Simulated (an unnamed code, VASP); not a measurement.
## TaSe2: VASP beside the unnamed code

Aim: how closely do two programs agree when they are given the same cell, functional and k mesh? The cell is taken from a series of VASP runs on this material, whose earlier steps may have relaxed, scaled or displaced it; both programs get it as it stands.

Method: plane waves, with VASP 6.6.1 beside it; zone-centre phonons at LDA, in the unnamed code.

## Step 1: Starting point

It takes space group P6_3/mmc (No. 194, hexagonal). The conventional cell has a = 3.397 Å, b = 3.397 Å, c = 12.213 Å, α = 90.00°, β = 90.00°, γ = 120.00°. Nearest to Ta lie 6 Se at 2.57 Å. Se has 3 Ta at 2.57 Å nearest. Farther neighbours and most contacts between anions are not listed.

Coordinates:

```cif
data_structure
_symmetry_space_group_name_H-M 'P 1'
_symmetry_Int_Tables_number 1
_cell_length_a 3.3972
_cell_length_b 3.3972
_cell_length_c 12.2134
_cell_angle_alpha 90.000
_cell_angle_beta 90.000
_cell_angle_gamma 120.000
_cell_volume 122.07
loop_
_atom_site_label
_atom_site_type_symbol
_atom_site_fract_x
_atom_site_fract_y
_atom_site_fract_z
_atom_site_occupancy
Ta1 Ta 0.00000 0.00000 0.75000 1
Ta2 Ta 0.00000 0.00000 0.25000 1
Se3 Se 0.66667 0.33333 0.88606 1
Se4 Se 0.33333 0.66667 0.38606 1
Se5 Se 0.66667 0.33333 0.61394 1
Se6 Se 0.33333 0.66667 0.11394 1
```

## Step 2: VASP: zone-centre phonons, LDA

Second derivatives magnify differences that forces hide, and they need a tight electronic threshold.

Lines of VASP's logs that name or quote its potential files are left out.

File INCAR:

```
SYSTEM = TaSe2
PREC = Accurate
ENCUT = 450
EDIFF = 1E-08
NELM = 100
ISMEAR = 1
SIGMA = 0.15
LREAL = .FALSE.
ALGO = Normal
GGA = CA
NBANDS = 29
LASPH = .TRUE.
LORBIT = 11
LWAVE = .FALSE.
LCHARG = .FALSE.
KPAR = 8
IBRION = 6
NFREE = 2
POTIM = 0.015
NSW = 1
ISIF = 2
```

File POSCAR:

```
TaSe2
1.0
    3.3971654232      0.0000000000      0.0000000000
   -1.6985827116      2.9420315574      0.0000000000
    0.0000000000      0.0000000000     12.2133567480
Ta Se
2 4
Direct
    0.0000000000      0.0000000000      0.7500000000
    0.0000000000      0.0000000000      0.2500000000
    0.6666666667      0.3333333333      0.8860642009
    0.3333333333      0.6666666667      0.3860642009
    0.6666666667      0.3333333333      0.6139357991
    0.3333333333      0.6666666667      0.1139357991
```

File KPOINTS:

```
Automatic mesh
0
Gamma
12 12 4
0 0 0
```

Potentials, in the order of the species: Ta_pv and Se (LDA family, release 64).

Command:

```bash
> mpirun -np 8 vasp_std
```

Numbers of over 12 decimals in the logs are rounded to 6 here.

The log of the run:

```text
[banner, memory and clock lines left out]
running    8 mpi-ranks, on    1 nodes
 distrk:  each k-point on    1 cores,    8 groups
 distr:  one band on    1 cores,    1 groups

 POSCAR found type information on POSCAR TaSe
 POSCAR found :  2 types and       6 ions
|                                                                             |
|           W    W    AA    RRRRR   N    N  II  N    N   GGGG   !!!           |
|           W    W   A  A   R    R  NN   N  II  NN   N  G    G  !!!           |
|           W    W  A    A  R    R  N N  N  II  N N  N  G       !!!           |
|           W WW W  AAAAAA  RRRRR   N  N N  II  N  N N  G  GGG   !            |
|           WW  WW  A    A  R   R   N   NN  II  N   NN  G    G                |
|           W    W  A    A  R    R  N    N  II  N    N   GGGG   !!!           |
|                                                                             |
|     For optimal performance we recommend to set                             |
|       NCORE = 2 up to number-of-cores-per-socket                            |
|     NCORE specifies how many cores store one orbital (NPAR=cpu/NCORE).      |
|     This setting can greatly improve the performance of VASP for DFT.       |
|     The default, NCORE=1 might be grossly inefficient on modern             |
|     multi-core architectures or massively parallel machines. Do your        |
|     Unfortunately you need to use the default for GW and RPA                |
|     calculations (for HF NCORE is supported but not extensively tested      |
|     yet).                                                                   |
|                                                                             |

 LDA part: xc-table for (Slater(with rela. corr.)+CA(PZ))
 , standard interpolation
 POSCAR, INCAR and KPOINTS ok, starting setup
 FFT: planning ... GRIDC
 FFT: planning ... GRID_SOFT
 FFT: planning ... GRID
 WAVECAR not read
 entering main loop
       N       E                     dE             d eps       ncg     rms          rms(c)
DAV:   1     0.317908961610E+03    0.31791E+03   -0.21398E+04  3506   0.131E+03
DAV:   2    -0.300937615998E+02   -0.34800E+03   -0.33788E+03  4102   0.325E+02
DAV:   3    -0.490610447502E+02   -0.18967E+02   -0.18648E+02  4143   0.695E+01
DAV:   4    -0.494386734700E+02   -0.37763E+00   -0.37530E+00  4148   0.961E+00
DAV:   5    -0.494460213023E+02   -0.73478E-02   -0.73404E-02  4110   0.123E+00    0.229E+01
DAV:   6    -0.476730687684E+02    0.17730E+01   -0.87147E+00  3939   0.145E+01    0.108E+01
DAV:   7    -0.474682101706E+02    0.20486E+00   -0.31655E+00  3928   0.700E+00    0.415E+00
DAV:   8    -0.473390241182E+02    0.12919E+00   -0.51908E-01  4211   0.378E+00    0.756E-01
DAV:   9    -0.473387757262E+02    0.24839E-03   -0.38480E-02  4164   0.900E-01    0.312E-01
DAV:  10    -0.473375313219E+02    0.12444E-02   -0.12841E-02  4299   0.624E-01    0.157E-01
DAV:  11    -0.473374305791E+02    0.10074E-03   -0.31647E-03  4124   0.284E-01    0.113E-01
DAV:  12    -0.473373460858E+02    0.84493E-04   -0.19722E-04  4098   0.827E-02    0.529E-02
DAV:  13    -0.473373300393E+02    0.16046E-04   -0.11400E-04  4190   0.515E-02    0.583E-03
DAV:  14    -0.473373302874E+02   -0.24804E-06   -0.28011E-06  4014   0.968E-03    0.318E-03
DAV:  15    -0.473373303215E+02   -0.34091E-07   -0.20532E-07  4460   0.185E-03    0.244E-03
DAV:  16    -0.473373302794E+02    0.42081E-07   -0.14448E-07  4233   0.200E-03    0.291E-04
DAV:  17    -0.473373302791E+02    0.30013E-09   -0.96252E-09  2489   0.473E-04
   1 F= -.47337330E+02 E0= -.47336605E+02  d E =-.217680E-02
[... from here on, the cycles between the ionic steps are left out ...]
   2 F= -.47335776E+02 E0= -.47335029E+02  d E =-.224097E-02
   3 F= -.47335776E+02 E0= -.47335029E+02  d E =-.224098E-02
   4 F= -.47335019E+02 E0= -.47334275E+02  d E =-.223021E-02
   5 F= -.47335019E+02 E0= -.47334275E+02  d E =-.223014E-02
   6 F= -.47336618E+02 E0= -.47335886E+02  d E =-.219757E-02
   7 F= -.47336618E+02 E0= -.47335886E+02  d E =-.219763E-02
   8 F= -.47335853E+02 E0= -.47335001E+02  d E =-.255587E-02
 Finite differences progress:
  Degree of freedom:   4/  4
  Displacement:        1/  2
  Total:               7/  8
 bond charge predicted
       N       E                     dE             d eps       ncg     rms          rms(c)
DAV:   1    -0.473337250212E+02    0.21276E-02   -0.72390E-01  4124   0.322E+00    0.475E-01
DAV:   2    -0.473387908795E+02   -0.50659E-02   -0.70831E-02  4716   0.870E-01    0.318E-01
DAV:   3    -0.473364354220E+02    0.23555E-02   -0.54585E-02  5365   0.560E-01    0.213E-01
DAV:   4    -0.473358074562E+02    0.62797E-03   -0.46495E-03  5094   0.189E-01    0.101E-01
DAV:   5    -0.473357926181E+02    0.14838E-04   -0.25891E-04  4679   0.747E-02    0.213E-02
DAV:   6    -0.473357918830E+02    0.73507E-06   -0.21750E-05  4717   0.230E-02    0.139E-02
DAV:   7    -0.473357902569E+02    0.16261E-05   -0.43345E-06  4782   0.960E-03    0.708E-03
DAV:   8    -0.473357898541E+02    0.40286E-06   -0.28780E-06  4736   0.698E-03    0.183E-03
DAV:   9    -0.473357898529E+02    0.12110E-08   -0.24386E-07  4652   0.217E-03    0.159E-03
DAV:  10    -0.473357898436E+02    0.92837E-08   -0.17856E-08  3200   0.602E-04
   9 F= -.47335790E+02 E0= -.47335175E+02  d E =-.184559E-02
 Finite differences progress:
  Degree of freedom:   4/  4
  Displacement:        2/  2
  Total:               8/  8
```

From OUTCAR (step 2):

```text
ion  position               nearest neighbor table
   1  0.000  0.000  0.750-   3 2.57   5 2.57   3 2.57   5 2.57   3 2.57   5 2.57
   2  0.000  0.000  0.250-   4 2.57   6 2.57   4 2.57   6 2.57   4 2.57   6 2.57
   3  0.667  0.333  0.886-   1 2.57   1 2.57   1 2.57
   4  0.333  0.667  0.386-   2 2.57   2 2.57   2 2.57
   5  0.667  0.333  0.614-   1 2.57   1 2.57   1 2.57
   6  0.333  0.667  0.114-   2 2.57   2 2.57   2 2.57

  LATTYP: Found a hexagonal cell.
 ALAT       =     3.3971654232
 C/A-ratio  =     3.5951610318

 Subroutine GETGRP returns: Found 24 space group operations
 (whereof 12 operations were pure point group operations)

The static configuration has the point symmetry D_3d.
 The point group associated with its full space group is D_6h.

 Found     57 irreducible k-points:

   k-points           NKPTS =     57   k-points in BZ     NKDIM =     57   number of bands    NBANDS=     29

   dimension x,y,z NGX =    24 NGY =   24 NGZ =   90
   dimension x,y,z NGXF=    48 NGYF=   48 NGZF=  180

   ENCUT  =  450.0 eV  33.07 Ry    5.75 a.u.   5.88  5.88 21.13*2*pi/ulx,y,z

   NELECT =      46.0000    total number of electrons

 k-points in reciprocal lattice and weights: Automatic mesh
   0.00000000  0.00000000  0.00000000       0.002
   0.08333333  0.00000000  0.00000000       0.010
   0.16666667  0.00000000  0.00000000       0.010
   0.25000000  0.00000000  0.00000000       0.010
   0.33333333  0.00000000  0.00000000       0.010
   0.41666667  0.00000000  0.00000000       0.010
   0.50000000  0.00000000  0.00000000       0.005
   0.08333333  0.08333333  0.00000000       0.010
   0.16666667  0.08333333  0.00000000       0.021
[...]
0.33333333  0.25000000  0.50000000       0.021
   0.33333333  0.33333333  0.50000000       0.003

 average (electrostatic) potential at core
       1 -38.3344       2 -38.3479       3 -59.2386       4 -59.2284       5 -59.2189
       6 -59.2251

 E-fermi :   4.8266

 k-point     1 :       0.0000    0.0000    0.0000
  band No.  band energies     occupation
    ...
     17       2.8486      2.00000
     18       3.8905      2.00000
     19       3.8905      2.00000
     20       3.9672      2.00000
     21       3.9672      2.00000
     22       4.9899     -0.06414
     23       5.1204     -0.01823
     24       6.2663     -0.00000
     25       7.9065      0.00000
     26       7.9065      0.00000
    ...

 k-point     2 :       0.0833    0.0000    0.0000
  band No.  band energies     occupation
    ...
     17       2.9403      2.00000
     18       3.5673      2.00000
     19       3.6888      2.00000
     20       3.8177      2.00000
     21       3.8443      2.00000
     22       4.9841     -0.05919
[...]
1.69858      0.98068     10.80682         0.000000     -0.000000      0.205395
     -0.00000      1.96135      4.71514        -0.000000     -0.000000     -0.004843
      1.69858      0.98068      7.49822        -0.000000     -0.000000     -0.037312
     -0.00000      1.96135      1.39154        -0.000000     -0.000000     -0.016416
 -----------------------------------------------------------------------------------
    total drift:                                0.000000     -0.000000      0.000049

  FREE ENERGIE OF THE ION-ELECTRON SYSTEM (eV)
  ---------------------------------------------------
  free  energy   TOTEN  =       -47.3357898436 eV

  energy  without entropy=      -47.3339442575  energy(sigma->0) =      -47.33517465

 Eigenvectors and eigenvalues of the dynamical matrix
 ----------------------------------------------------

   1 f  =    8.143698 THz    51.168364 2PiTHz  271.644526 cm-1    33.679614 meV
             X         Y         Z           dx          dy          dz
      0.000000  0.000000  9.160018    -0.000000   -0.000000    0.462367
      0.000000  0.000000  3.053339    -0.000000    0.000000   -0.462367
      1.698583  0.980677 10.821818     0.000000    0.000000   -0.378297
     -0.000000  1.961354  4.715140     0.000000   -0.000000    0.378297
      1.698583  0.980677  7.498217     0.000000    0.000000   -0.378297
     -0.000000  1.961354  1.391539     0.000000   -0.000000    0.378297

   2 f  =    7.483344 THz    47.019237 2PiTHz  249.617488 cm-1    30.948610 meV
             X         Y         Z           dx          dy          dz
      0.000000  0.000000  9.160018    -0.000000   -0.000000    0.482692
      0.000000  0.000000  3.053339    -0.000000    0.000000    0.482692
      1.698583  0.980677 10.821818     0.000000    0.000000   -0.365383
     -0.000000  1.961354  4.715140     0.000000   -0.000000   -0.365383
      1.698583  0.980677  7.498217     0.000000    0.000000   -0.365383
     -0.000000  1.961354  1.391539     0.000000   -0.000000   -0.365383

   3 f  =    7.110315 THz    44.675427 2PiTHz  237.174580 cm-1    29.405887 meV
             X         Y         Z           dx          dy          dz
      0.000000  0.000000  9.160018     0.000000    0.000000   -0.000000
      0.000000  0.000000  3.053339     0.000000   -0.000000   -0.000000
      1.698583  0.980677 10.821818    -0.000000   -0.000000   -0.500000
     -0.000000  1.961354  4.715140    -0.000000   -0.000000   -0.500000
      1.698583  0.980677  7.498217     0.000000   -0.000000    0.500000
     -0.000000  1.961354  1.391539    -0.000000    0.000000    0.500000

   4 f  =    6.865912 THz    43.139797 2PiTHz  229.022173 cm-1    28.395118 meV
             X         Y         Z           dx          dy          dz
      0.000000  0.000000  9.160018     0.000000   -0.000000   -0.000000
      0.000000  0.000000  3.053339     0.000000    0.000000   -0.000000
      1.698583  0.980677 10.821818    -0.000000    0.000000    0.500000
     -0.000000  1.961354  4.715140    -0.000000   -0.000000   -0.500000
      1.698583  0.980677  7.498217    -0.000000    0.000000   -0.500000
     -0.000000  1.961354  1.391539    -0.000000   -0.000000    0.500000

   5 f  =    6.391506 THz    40.159014 2PiTHz  213.197678 cm-1    26.433131 meV
             X         Y         Z           dx          dy          dz
      0.000000  0.000000  9.160018     0.000000   -0.482649    0.000000
      0.000000  0.000000  3.053339     0.000000   -0.482649    0.000000
      1.698583  0.980677 10.821818    -0.000000    0.365411   -0.000000
     -0.000000  1.961354  4.715140    -0.000000    0.365411   -0.000000
      1.698583  0.980677  7.498217    -0.000000    0.365411    0.000000
     -0.000000  1.961354  1.391539    -0.000000    0.365411    0.000000

   6 f  =    6.391506 THz    40.159014 2PiTHz  213.197678 cm-1    26.433131 meV
             X         Y         Z           dx          dy          dz
      0.000000  0.000000  9.160018     0.482649    0.000000    0.000000
      0.000000  0.000000  3.053339     0.482649    0.000000   -0.000000
      1.698583  0.980677 10.821818    -0.365411   -0.000000   -0.000000
     -0.000000  1.961354  4.715140    -0.365411   -0.000000    0.000000
      1.698583  0.980677  7.498217    -0.365411   -0.000000    0.000000
     -0.000000  1.961354  1.391539    -0.365411   -0.000000   -0.000000

   7 f  =    6.258337 THz    39.322288 2PiTHz  208.755635 cm-1    25.882388 meV
             X         Y         Z           dx          dy          dz
      0.000000  0.000000  9.160018     0.000002    0.477982   -0.000000
      0.000000  0.000000  3.053339    -0.000002   -0.477982   -0.000000
      1.698583  0.980677 10.821818    -0.000001   -0.368465   -0.000000
     -0.000000  1.961354  4.715140     0.000001    0.368465   -0.000000
      1.698583  0.980677  7.498217    -0.000001   -0.368465   -0.000000
     -0.000000  1.961354  1.391539     0.000001    0.368465    0.000000

   8 f  =    6.258337 THz    39.322288 2PiTHz  208.755635 cm-1    25.882388 meV
             X         Y         Z           dx          dy          dz
      0.000000  0.000000  9.160018     0.477982   -0.000002   -0.000000
      0.000000  0.000000  3.053339    -0.477982    0.000002    0.000000
      1.698583  0.980677 10.821818    -0.368465    0.000001    0.000000
     -0.000000  1.961354  4.715140     0.368465   -0.000001   -0.000000
      1.698583  0.980677  7.498217    -0.368465    0.000001   -0.000000
     -0.000000  1.961354  1.391539     0.368465   -0.000001    0.000000

   9 f  =    4.211830 THz    26.463706 2PiTHz  140.491512 cm-1    17.418720 meV
             X         Y         Z           dx          dy          dz
      0.000000  0.000000  9.160018    -0.000000   -0.000000    0.000000
      0.000000  0.000000  3.053339    -0.000000    0.000000   -0.000000
      1.698583  0.980677 10.821818    -0.000004   -0.500000    0.000000
     -0.000000  1.961354  4.715140     0.000004    0.500000   -0.000000
      1.698583  0.980677  7.498217     0.000004    0.500000    0.000000
     -0.000000  1.961354  1.391539    -0.000004   -0.500000   -0.000000

  10 f  =    4.211830 THz    26.463706 2PiTHz  140.491512 cm-1    17.418720 meV
             X         Y         Z           dx          dy          dz
      0.000000  0.000000  9.160018     0.000000    0.000000   -0.000000
      0.000000  0.000000  3.053339    -0.000000    0.000000    0.000000
      1.698583  0.980677 10.821818     0.500000   -0.000004    0.000000
     -0.000000  1.961354  4.715140    -0.500000    0.000004    0.000000
      1.698583  0.980677  7.498217    -0.500000    0.000004    0.000000
     -0.000000  1.961354  1.391539     0.500000   -0.000004    0.000000

  11 f  =    4.150774 THz    26.080084 2PiTHz  138.454926 cm-1    17.166215 meV
             X         Y         Z           dx          dy          dz
      0.000000  0.000000  9.160018    -0.000000    0.000000   -0.000000
      0.000000  0.000000  3.053339     0.000000   -0.000000   -0.000000
      1.698583  0.980677 10.821818     0.000003    0.500000   -0.000000
     -0.000000  1.961354  4.715140     0.000003    0.500000   -0.000000
      1.698583  0.980677  7.498217    -0.000003   -0.500000   -0.000000
     -0.000000  1.961354  1.391539    -0.000003   -0.500000   -0.000000

  12 f  =    4.150774 THz    26.080084 2PiTHz  138.454926 cm-1    17.166215 meV
             X         Y         Z           dx          dy          dz
      0.000000  0.000000  9.160018     0.000000    0.000000    0.000000
      0.000000  0.000000  3.053339     0.000000    0.000000   -0.000000
      1.698583  0.980677 10.821818     0.500000   -0.000003   -0.000000
     -0.000000  1.961354  4.715140     0.500000   -0.000003   -0.000000
      1.698583  0.980677  7.498217    -0.500000    0.000003   -0.000000
     -0.000000  1.961354  1.391539    -0.500000    0.000003   -0.000000

  13 f  =    1.361959 THz     8.557438 2PiTHz   45.430049 cm-1     5.632606 meV
             X         Y         Z           dx          dy          dz
      0.000000  0.000000  9.160018    -0.000000   -0.000000   -0.534992
      0.000000  0.000000  3.053339     0.000000    0.000000    0.534992
      1.698583  0.980677 10.821818    -0.000000   -0.000000   -0.326943
     -0.000000  1.961354  4.715140     0.000000    0.000000    0.326943
      1.698583  0.980677  7.498217    -0.000000   -0.000000   -0.326943
     -0.000000  1.961354  1.391539     0.000000    0.000000    0.326943
    [... 42 further lines ...]
     -0.000000  1.961354  4.715140    -0.016311   -0.340894    0.000000
      1.698583  0.980677  7.498217    -0.016311   -0.340894    0.000000
     -0.000000  1.961354  1.391539    -0.016311   -0.340894    0.000000

 ELASTIC MODULI CONTR FROM IONIC RELAXATION (kBar)
 Direction    XX          YY          ZZ          XY          YZ          ZX
 --------------------------------------------------------------------------------
 XX        -383.5755   -203.1655   -724.1385     -0.0000      0.0000     -0.0000
 YY        -203.1655   -383.5755   -724.1385      0.0000     -0.0000      0.0000
 ZZ        -724.1385   -724.1385  -1787.4208      0.0000      0.0000     -0.0000
 XY          -0.0000      0.0000      0.0000    -90.2050      0.0000      0.0000
 YZ           0.0000      0.0000      0.0000      0.0000   -621.0045     -0.0000
 ZX          -0.0000      0.0000     -0.0000      0.0000     -0.0000   -621.0045
 --------------------------------------------------------------------------------

 total charge
# of ion       s       p       d       tot
------------------------------------------
    1        0.293   6.188   2.391   8.871
    2        0.293   6.188   2.391   8.871
    3        1.474   2.377   0.061   3.913
    4        1.474   2.377   0.061   3.913
    5        1.474   2.377   0.061   3.913
    6        1.474   2.377   0.061   3.913
--------------------------------------------------
tot          6.481  21.885   5.027  33.393
```

CONTCAR:

```
TaSe2
   1.00000000000000
     3.3971654232000001    0.0000000000000000    0.0000000000000000
    -1.6985827116000001    2.9420315574000000    0.0000000000000000
     0.0000000000000000    0.0000000000000000   12.2133567480000007
  Ta              Se
     2     4
Direct
     0.0000000000000000    0.0000000000000000    0.7500000000000000
     0.0000000000000000    0.0000000000000000    0.2500000000000000
     0.6666666667000031    0.3333333332999970    0.8848360373156983
     0.3333333332999970    0.6666666667000030    0.3860642009000017
     0.6666666667000030    0.3333333332999970    0.6139357990999983
     0.3333333332999970    0.6666666667000030    0.1139357990999983
```

(Continued in part 2 of 2.)

[Lines on the potential files, build, host, timing and source positions are cut from VASP's logs without a mark.]

[Logs are printed without paths, hosts, clocks, repeated set-up lines and the standing remarks that a program may print on its own settings, such as how far it seeks lower states.]

[Hosts, paths, dates, database ids (printed as entryN), source tags and the programs' standing remarks are cut or masked in the printed files.]
